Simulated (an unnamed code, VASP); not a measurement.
# Cross-check of Al2O3 (Corundum) between VASP and the unnamed code, part 2 of 2

Wanted: the spread between two codes on one cell, functional and k mesh. Of the first pair: The structure shown is the start of the unnamed-code relaxation below; VASP solves that cell, so the two are compared at the walk's first step.

VASP 6.6.1 and the unnamed code.

So far. Step 3 (VASP: single point, r2SCAN, start cell, pair 1): The run ends at a pressure of 3.48 GPa, with forces up to 0.011 eV/Å.

## 6. VASP: single point, r2SCAN, cell relaxed in part, pair 2

Level of this step: r2SCAN; plane waves and PAW (Al, O) (VASP).

The same cell, functional and mesh now go to VASP, with its own data sets.

INCAR reads:

```
SYSTEM = Al2O3
PREC = Accurate
ENCUT = 660
EDIFF = 1E-06
NELM = 120
ISMEAR = 0
SIGMA = 0.01
LREAL = .FALSE.
ALGO = Normal
METAGGA = R2SCAN
LASPH = .TRUE.
NBANDS = 34
LORBIT = 11
LWAVE = .FALSE.
LCHARG = .FALSE.
ISIF = 2
GGA_COMPAT = .FALSE.
EFERMI = MIDGAP
LMIXTAU = .TRUE.
KPAR = 2
```

POSCAR reads:

```
Al2O3
1.0
    2.3673036888      1.3667634220      4.3075954144
   -2.3673036888      1.3667634220      4.3075954144
    0.0000000000     -2.7335268439      4.3075954144
Al O
4 6
Direct
    0.3518102392      0.3518102392      0.3518102392
    0.1481897608      0.1481897608      0.1481897608
    0.6481897608      0.6481897608      0.6481897608
    0.8518102392      0.8518102392      0.8518102392
    0.5564831658      0.9435168342      0.2500000000
    0.2500000000      0.5564831658      0.9435168342
    0.9435168342      0.2500000000      0.5564831658
    0.4435168342      0.0564831658      0.7500000000
    0.7500000000      0.4435168342      0.0564831658
    0.0564831658      0.7500000000      0.4435168342
```

KPOINTS reads:

```
Automatic mesh
0
Gamma
6 6 6
0 0 0
```

PAW data sets: Al and O (PBE family, release 64).

Launch:

```
$ mpirun -np 2 vasp_std
```

Numbers of over 12 decimals in the logs are rounded to 6 here.

Log:

```text
[banner, memory and clock lines left out]
running    2 mpi-ranks, on    1 nodes
[...]
[... a notice as in an earlier step ...]

 LDA part: xc-table for (None), standard interpolation
 POSCAR, INCAR and KPOINTS ok, starting setup
[...]
entering main loop
       N       E                     dE             d eps       ncg     rms          rms(c)
DAV:   1     0.250744571589E+03    0.25074E+03   -0.30156E+04  2176   0.168E+03
DAV:   2    -0.101820852502E+03   -0.35257E+03   -0.33959E+03  2794   0.333E+02
DAV:   3    -0.117625184837E+03   -0.15804E+02   -0.15746E+02  2792   0.710E+01
DAV:   4    -0.117756529890E+03   -0.13135E+00   -0.13127E+00  2704   0.736E+00
[...]
DAV:  24    -0.962970225193E+02   -0.14062E-05   -0.97612E-08  1182   0.219E-03    0.520E-03
DAV:  25    -0.962970240514E+02   -0.15322E-05   -0.59002E-08  1166   0.242E-03    0.632E-04
DAV:  26    -0.962970243692E+02   -0.31778E-06   -0.16284E-08  1164   0.855E-04
   1 F= -.96297024E+02 E0= -.96297024E+02  d E =0.000000E+00
```

Parts of OUTCAR (step 6):

```text
  Total        1.7221516      1.7221516      1.7047482      0.0000000      0.0000000      0.0000000
  in kB       32.9950269     32.9950269     32.6615907      0.0000000      0.0000000      0.0000000
  external PRESSURE =      32.8838815 kB  Pullay stress =       0.0000000 kB

 POSITION                                       TOTAL-FORCE (eV/Angst)
 -----------------------------------------------------------------------------------
      0.00000      0.00000      4.54637         0.000000     -0.000000     -0.003729
      0.00000      0.00000      1.91502         0.000000      0.000000      0.003729
      0.00000      0.00000      8.37642         0.000000      0.000000      0.003729
      0.00000      0.00000     11.00776         0.000000     -0.000000     -0.003729
     -0.91623      1.36676      7.53829        -0.009519     -0.000000     -0.000000
     -0.72554     -1.47686      7.53829         0.004760     -0.008244     -0.000000
      1.64176      0.11009      7.53829         0.004760      0.008244     -0.000000
      0.91623     -1.36676      5.38449         0.009519     -0.000000     -0.000000
      0.72554      1.47686      5.38449        -0.004760      0.008244     -0.000000
     -1.64176     -0.11009      5.38449        -0.004760     -0.008244     -0.000000
 -----------------------------------------------------------------------------------
    total drift:                                0.000000     -0.000000     -0.000000

  FREE ENERGIE OF THE ION-ELECTRON SYSTEM (eV)
  ---------------------------------------------------
  free  energy   TOTEN  =       -96.2970243692 eV

  energy  without entropy=      -96.2970243692  energy(sigma->0) =      -96.29702437

[... 1 part as in an earlier step ...]

[... 2 further parts left out ...]
[key lines of the parts left out:]
E-fermi :   9.5994
```

The run ends at a pressure of 3.29 GPa, with forces up to 0.0095 eV/Å.

## 7. Differences

What differs besides the data sets and the points named for the pairs above, as far as they apply: the cutoff is 500 eV in the unnamed code and 660 eV in VASP; the unnamed code's pressure holds a Pulay correction, VASP's none. Total energies have different zeros and are not compared.

Compared:

```
              quantity  unnamed  VASP  difference
        pressure (GPa)    3.99   3.29       +0.70
gap on the k mesh (eV)   7.339  7.363      -0.024
```

The largest component of a force difference here is 10 meV/Å. A gap on the mesh is an upper bound, since the band edges may lie between its points.

## 8. The unnamed code: relaxation, r2SCAN

This run makes the geometry at which the two programs are then compared. The cell compared in this pair holds 86.17 Å³, against 83.62 Å³ for the pair before.

The structure compared here is the end of the unnamed-code relaxation.

input.yaml reads:

```yaml
crystal:
  lattice:
    - [2.3907222956, 1.3802841609, 4.3522557114]
    - [-2.3907222956, 1.3802841609, 4.3522557114]
    - [0.0, -2.7605683219, 4.3522557114]
  atoms:
    - { symbol: Al, position: [0.3518441961, 0.3518441961, 0.3518441961] }
    - { symbol: Al, position: [0.1481558039, 0.1481558039, 0.1481558039] }
    - { symbol: Al, position: [0.6481558039, 0.6481558039, 0.6481558039] }
    - { symbol: Al, position: [0.8518441961, 0.8518441961, 0.8518441961] }
    - { symbol: O, position: [0.5563253608, 0.9436746392, 0.25] }
    - { symbol: O, position: [0.25, 0.5563253608, 0.9436746392] }
    - { symbol: O, position: [0.9436746392, 0.25, 0.5563253608] }
    - { symbol: O, position: [0.4436746392, 0.0563253608, 0.75] }
    - { symbol: O, position: [0.75, 0.4436746392, 0.0563253608] }
    - { symbol: O, position: [0.0563253608, 0.75, 0.4436746392] }
kpoints:
  mp_grid: { grid: [6, 6, 6] }
hamiltonian:
  xc: r2scan
  pseudopotentials: { kind: paw, paw: { folder: soft_1 } }
scf:
  occupations: { method: fixed }
output:
  forces: true
  stress: true
  eigenvalues: true
relax:
  adjacent_minimum: "off"
  f_tol: 0.001
  max_steps: 60
  cell: { stress_tol: 0.01, fix: [volume] }
```

Launch:

```
$ dft run input.yaml --threads 4 --pin off --max-ram 8192MiB --backend cpu --events-out ev --progress --plain --runs-dir out
```

Log:

```text
[...]
Crystal: 10 atoms, lattice volume = 86.171 Å³
Basis set: ecut = 500 eV, 2205 PW (Γ), exchange–correlation on 160×160×160 points (64 copies of the dense FFT grid, shifted against one another)
Bands: 34, of which v1, the nominal top of the filled ones, is band 24 counted from 1 (23 counted from 0)
Symmetry: 12 space group operations
[...]
k-points: 32 of 216
[...]
- { symbol: Al, position: [0.648124, 0.648124, 0.648124] }
    - { symbol: Al, position: [0.851876, 0.851876, 0.851876] }
    - { symbol: O, position: [0.556173, 0.943827, 0.25] }
    - { symbol: O, position: [0.250000, 0.556173, 0.943827] }
    - { symbol: O, position: [0.943827, 0.25, 0.556173] }
    - { symbol: O, position: [0.443827, 0.056173, 0.75] }
    - { symbol: O, position: [0.75, 0.443827, 0.056173] }
    - { symbol: O, position: [0.056173, 0.75, 0.443827] }
[key lines of the parts left out:]
SCF converged after 4 iterations
Free energy (F): -5590.647994 eV
Fermi energy:    7.116996 eV
P = ⅓ Tr σ = -3.7045 GPa (-37.045 kbar)
```

Elapsed: 40 s, on 4 threads of Intel Xeon at 2.50GHz (Skylake/Cascade Lake), shared host; peak memory 0.75 GiB.

## 9. VASP: single point, r2SCAN, cell relaxed in part, pair 3

The same cell, functional and mesh now go to VASP, with its own data sets.

INCAR is that of step 6.

POSCAR reads:

```
Al2O3
1.0
    2.3903427799      1.3800650474      4.3536378400
   -2.3903427799      1.3800650474      4.3536378400
    0.0000000000     -2.7601300949      4.3536378400
Al O
4 6
Direct
    0.3518762947      0.3518762947      0.3518762947
    0.1481237053      0.1481237053      0.1481237053
    0.6481237053      0.6481237053      0.6481237053
    0.8518762947      0.8518762947      0.8518762947
    0.5561729586      0.9438270414      0.2500000000
    0.2500000000      0.5561729586      0.9438270414
    0.9438270414      0.2500000000      0.5561729586
    0.4438270414      0.0561729586      0.7500000000
    0.7500000000      0.4438270414      0.0561729586
    0.0561729586      0.7500000000      0.4438270414
```

KPOINTS is that of step 6.

Launch:

```
$ mpirun -np 2 vasp_std
```

Log:

```text
[... set-up lines as in an earlier step ...]
 entering main loop
       N       E                     dE             d eps       ncg     rms          rms(c)
DAV:   1     0.248796054115E+03    0.24880E+03   -0.30077E+04  2176   0.168E+03
DAV:   2    -0.101841848919E+03   -0.35064E+03   -0.33836E+03  2790   0.329E+02
DAV:   3    -0.117668323053E+03   -0.15826E+02   -0.15766E+02  2808   0.711E+01
DAV:   4    -0.117801373816E+03   -0.13305E+00   -0.13297E+00  2712   0.738E+00
[...]
DAV:  20    -0.962947642995E+02    0.63167E-04   -0.92205E-05  2304   0.582E-02    0.478E-02
DAV:  21    -0.962947697189E+02   -0.54194E-05   -0.12780E-05  2588   0.247E-02    0.347E-02
DAV:  22    -0.962947703907E+02   -0.67180E-06   -0.18663E-06  1436   0.791E-03
   1 F= -.96294770E+02 E0= -.96294770E+02  d E =0.000000E+00
```

OUTCAR, selected parts (step 9):

```text
  Total       -2.3136076     -2.3136076     -2.3241480      0.0000000      0.0000000      0.0000000
  in kB      -43.0166912    -43.0166912    -43.2126671      0.0000000      0.0000000      0.0000000
  external PRESSURE =     -43.0820165 kB  Pullay stress =       0.0000000 kB

 POSITION                                       TOTAL-FORCE (eV/Angst)
 -----------------------------------------------------------------------------------
      0.00000     -0.00000      4.59583        -0.000000      0.000000     -0.004794
      0.00000     -0.00000      1.93463        -0.000000     -0.000000      0.004794
      0.00000     -0.00000      8.46509        -0.000000     -0.000000      0.004794
      0.00000     -0.00000     11.12628        -0.000000      0.000000     -0.004794
     -0.92663      1.38007      7.61887        -0.008489      0.000000      0.000000
     -0.73186     -1.49251      7.61887         0.004244     -0.007352      0.000000
      1.65848      0.11245      7.61887         0.004244      0.007352      0.000000
      0.92663     -1.38007      5.44205         0.008489      0.000000      0.000000
      0.73186      1.49251      5.44205        -0.004244      0.007352      0.000000
     -1.65848     -0.11245      5.44205        -0.004244     -0.007352      0.000000
 -----------------------------------------------------------------------------------
    total drift:                                0.000000     -0.000000      0.000000

  FREE ENERGIE OF THE ION-ELECTRON SYSTEM (eV)
  ---------------------------------------------------
  free  energy   TOTEN  =       -96.2947703907 eV

  energy  without entropy=      -96.2947703907  energy(sigma->0) =      -96.29477039

[... 1 part as in an earlier step ...]

[... 2 further parts left out ...]
[key lines of the parts left out:]
E-fermi :   9.0600
```

The run ends at a pressure of -4.31 GPa, with forces up to 0.0085 eV/Å.

## 10. Side by side

Compared:

```
              quantity  unnamed  VASP  difference
        pressure (GPa)   -3.70  -4.31       +0.60
gap on the k mesh (eV)   6.959  6.982      -0.023
```

The largest component of a force difference here is 8 meV/Å. A gap on the mesh is an upper bound, since the band edges may lie between its points. VASP's last cycles still show a density residual of 3e-03, so its state may not be settled.

## 11. Outcome

```yaml
r_m_s_force_difference_single_point_r2scan_start_cell_pair_1: 3.7 meV/Å
difference_in_gap_on_the_k_mesh_single_point_r2scan_cell_relaxed_in_part_pair_2: -0.024 eV
difference_in_pressure_single_point_r2scan_cell_relaxed_in_part_pair_2: 0.70 GPa
difference_in_gap_on_the_k_mesh_single_point_r2scan_cell_relaxed_in_part_pair_3: -0.023 eV
difference_in_pressure_single_point_r2scan_cell_relaxed_in_part_pair_3: 0.60 GPa
```

In words: The difference in pressure is 0.70 GPa (single point, r2SCAN, cell relaxed in part, pair 2), within the 1 GPa picked in this series as the mark of a large difference. 1 further pair of this series is not shown here. Such differences can come from data sets, numerical settings and the points named under the comparisons, not from the functional's error against experiment.

[Lines on the potential files, build, host, timing and source positions are cut from VASP's logs without a mark.]

[Logs are printed without paths, hosts, clocks, repeated set-up lines and the standing remarks that a program may print on its own settings, such as how far it seeks lower states.]

[Hosts, paths, dates, database ids (printed as entryN), source tags and the programs' standing remarks are cut or masked in the printed files.]

[VASP runs that did not converge can be left out without a line of their own.]
